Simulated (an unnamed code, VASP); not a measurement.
# Li3BrO: VASP beside the unnamed code, part 2 of 2

One calculation is typed for both programs; each brings its own data sets and cutoff. How far apart do they land?

VASP 6.6.1 and the unnamed code.

So far. Step 2 (unnamed code: single point, LDA): The run ends at a pressure of -3.25 GPa.

**5. VASP: dielectric response, LDA**

Level of this step: LDA; plane waves and PAW (Br, O, Li_sv) (VASP).

The response to a field tests empty states and converges slowly with the mesh.

INCAR

```
SYSTEM = Li3BrO
PREC = Accurate
ENCUT = 650
EDIFF = 1E-08
NELM = 100
ISMEAR = 0
SIGMA = 0.01
LREAL = .FALSE.
ALGO = Normal
GGA = CA
NBANDS = 17
LWAVE = .FALSE.
LCHARG = .FALSE.
KPAR = 4
LEPSILON = .TRUE.
```

POSCAR

```
Li3BrO
1.0
    3.9486430000      0.0000000000      0.0000000000
    0.0000000000      3.9486430000      0.0000000000
    0.0000000000      0.0000000000      3.9486430000
Br O Li
1 1 3
Direct
    0.5000000000      0.5000000000      0.5000000000
    0.0000000000      0.0000000000      0.0000000000
    0.5000000000      0.0000000000      0.0000000000
    0.0000000000      0.0000000000      0.5000000000
    0.0000000000      0.5000000000      0.0000000000
```

KPOINTS

```
Automatic mesh
0
Gamma
8 8 8
0 0 0
```

PAW data sets: Br, O and Li_sv (PBE family, release 64).

The run is started by

```bash
$ mpirun -np 4 vasp_std
```

Numbers of over 12 decimals in the logs are rounded to 6 here.

What it wrote:

```text
[banner, memory and clock lines left out]
running    4 mpi-ranks, on    1 nodes
[...]
[... a notice as in an earlier step ...]

 LDA part: xc-table for (Slater(with rela. corr.)+CA(PZ))
 , standard interpolation
 POSCAR, INCAR and KPOINTS ok, starting setup
[...]
entering main loop
       N       E                     dE             d eps       ncg     rms          rms(c)
DAV:   1     0.133566119715E+03    0.13357E+03   -0.11610E+04  1190   0.154E+03
DAV:   2    -0.123333051094E+02   -0.14590E+03   -0.14138E+03  1439   0.330E+02
DAV:   3    -0.265342985670E+02   -0.14201E+02   -0.14141E+02  2285   0.754E+01
DAV:   4    -0.268385717281E+02   -0.30427E+00   -0.30387E+00  1573   0.135E+01
[...]
DAV:  14    -0.230032389343E+02   -0.98500E-07   -0.12685E-06  1491   0.781E-03    0.167E-03
DAV:  15    -0.230032388723E+02    0.61980E-07   -0.50071E-07  1559   0.411E-03    0.628E-04
DAV:  16    -0.230032388729E+02   -0.63983E-09   -0.33090E-08  1250   0.132E-03
   1 F= -.23003239E+02 E0= -.23003239E+02  d E =-.655558E-40
[...]
RMM:  22    -0.498540101028E+00   -0.22404E-06   -0.34259E-07  3323   0.802E-05    0.159E-05
RMM:  23    -0.498539853400E+00    0.24763E-06   -0.21844E-07  3080   0.647E-05    0.497E-06
 change of polarisation eV/A/(eV/A) component  2 :    -0.007     0.919     0.088
 dielectric tensor                  component  2 :    -0.021     3.700     0.257
 Linear response to external field, progress :
  Direction:   3
       N       E                     dE             d eps       ncg     rms          rms(c)
RMM:   1    -0.470901794640E+00   -0.47090E+00   -0.18486E+00  5350   0.415E+00
RMM:   2    -0.499232573979E+00   -0.28331E-01   -0.81157E-02  5472   0.127E+00    0.132E+00
RMM:   3    -0.473700753511E+00    0.25532E-01   -0.51098E-02  5199   0.102E+00    0.691E-01
RMM:   4    -0.487352343263E+00   -0.13652E-01   -0.31298E-02  5277   0.832E-01    0.156E-01
[...]
RMM:  23    -0.498540255058E+00    0.15695E-06   -0.12147E-07  3009   0.631E-05    0.138E-05
RMM:  24    -0.498539859793E+00    0.39526E-06   -0.76063E-09  2931   0.593E-05    0.103E-05
RMM:  25    -0.498540091789E+00   -0.23200E-06    0.19250E-08  3091   0.587E-05    0.469E-06
 change of polarisation eV/A/(eV/A) component  3 :     0.039     0.042     0.919
 dielectric tensor                  component  3 :     0.114     0.122     3.700
 Born effective charges drift removed
```

Hardware: 4 MPI ranks of Intel Xeon 6975P-C (Granite Rapids), shared host.

OUTCAR, selected parts (step 5):

```text
  Total       -1.2545272     -1.2545272     -1.2545272      0.0000000      0.0000000     -0.0000000
  in kB      -32.6472845    -32.6472845    -32.6472845      0.0000000      0.0000000     -0.0000000
  external PRESSURE =     -32.6472845 kB  Pullay stress =       0.0000000 kB

 POSITION                                       TOTAL-FORCE (eV/Angst)
 -----------------------------------------------------------------------------------
      1.97432      1.97432      1.97432         0.000000      0.000000      0.000000
      0.00000      0.00000      0.00000         0.000000      0.000000      0.000000
      1.97432      0.00000      0.00000         0.000000      0.000000      0.000000
      0.00000      0.00000      1.97432         0.000000      0.000000      0.000000
      0.00000      1.97432      0.00000         0.000000      0.000000      0.000000
 -----------------------------------------------------------------------------------
    total drift:                                0.000000      0.000000     -0.000000

 MACROSCOPIC STATIC DIELECTRIC TENSOR (including local field effects in DFT)
 ------------------------------------------------------
           3.700202    -0.000000     0.000000
          -0.000000     3.700202     0.000000
          -0.000000    -0.000000     3.700202
 ------------------------------------------------------

[... 2 further parts left out ...]
```

Energies printed during the response cycles are not total energies of the cell.

**6. The unnamed code: dielectric response, LDA**

The same cell, functional (in two slightly different forms) and mesh now go to the unnamed code, which takes its cutoff from its data sets.

input.yaml

```yaml
crystal:
  lattice:
    - [3.948643, 0.0, 0.0]
    - [0.0, 3.948643, 0.0]
    - [0.0, 0.0, 3.948643]
  atoms:
    - { symbol: Br, position: [0.5, 0.5, 0.5] }
    - { symbol: O, position: [0.0, 0.0, 0.0] }
    - { symbol: Li, position: [0.5, 0.0, 0.0] }
    - { symbol: Li, position: [0.0, 0.0, 0.5] }
    - { symbol: Li, position: [0.0, 0.5, 0.0] }
hamiltonian:
  xc: lda
  pseudopotentials: { kind: paw }
kpoints:
  mp_grid: { grid: [8, 8, 8] }
scf:
  occupations: { method: fixed }
dielectric:
  method: response
```

The run is started by

```bash
$ dft run input.yaml --threads 2 --pin off --max-ram 4608MiB --backend cpu --events-out ev --progress --plain --runs-dir out
```

What it wrote:

```text
[...]
Crystal: 5 atoms, lattice volume = 61.566 Å³
Basis set: ecut = 420 eV, 1213 PW (Γ), exchange–correlation on 54×54×54 points (8 copies of the dense FFT grid, shifted against one another)
Bands: 16, of which v1, the nominal top of the filled ones, is band 11 counted from 1 (10 counted from 0)
Symmetry: 48 space group operations
k-points: 75 of 512 (irreducible under 8 space group operations, time reversal used)
[...]
site 2:
[...]
site 3:
[...]
0.00000    0.00000    0.98711
    site 4:
         1.21182   -0.00000    0.00000
        -0.00000    0.98711    0.00000
         0.00000    0.00000    1.21182
  Z* charge neutrality: 1.454e-3 e pre-enforcement
  solved inside a basis spanned on kpoints, on 8×8×8 k-points, its susceptibility summed on 12×12×12: ε∞ is read to err by 9.2e-3, Z* by 8.6e-3 e (field_mesh: kpoints solves on kpoints); Z* is corrected for what the basis lacks
[key lines of the parts left out:]
SCF converged after 8 iterations
Free energy (F): -3860.417913 eV
Fermi energy:    3.542344 eV
```

The job ended after 21 s (2 threads of Arm Neoverse V1, shared host; peak memory 0.53 GiB).

**7. Comparison**

What differs besides the data sets and the points named for the pairs above, as far as they apply: VASP's response is taken on the typed mesh, the unnamed code refines its own for the field response alone; the cutoff is 420 eV in the unnamed code and 650 eV in VASP. Total energies have different zeros and are not compared.

Both answers:

| quantity | unnamed code | VASP | difference |
| --- | --- | --- | --- |
| ε∞ xx | 3.69 | 3.70 | -0.28 % |
| ε∞ yy | 3.69 | 3.70 | -0.28 % |
| ε∞ zz | 3.69 | 3.70 | -0.28 % |
| Born charge of Br1 (mean of the diagonal) (e) | -1.23 | -1.22 | 0.00 |
| Born charge of O2 (mean of the diagonal) (e) | -2.19 | -2.19 | 0.00 |
| Born charge of Li3 (mean of the diagonal) (e) | 1.14 | 1.14 | 0.00 |

**8. Outcome**

| Item | Value |
| --- | --- |
| difference in gap on the k mesh (single point, LDA) | 0.011 eV |
| difference in ε∞ xx (dielectric response, LDA) | -0.28 % |

The difference in gap on the k mesh is 0.011 eV (single point, LDA), within the 0.08 eV picked in this series as the mark of a large difference. 1 further run on this material is not shown. How closely two codes agree says nothing of how well the functional describes the real material.

[Lines on the potential files, build, host, timing and source positions are cut from VASP's logs without a mark.]

[Logs are printed without paths, hosts, clocks, repeated set-up lines and the standing remarks that a program may print on its own settings, such as how far it seeks lower states.]

[Hosts, paths, dates, database ids (printed as entryN), source tags and the programs' standing remarks are cut or masked in the printed files.]
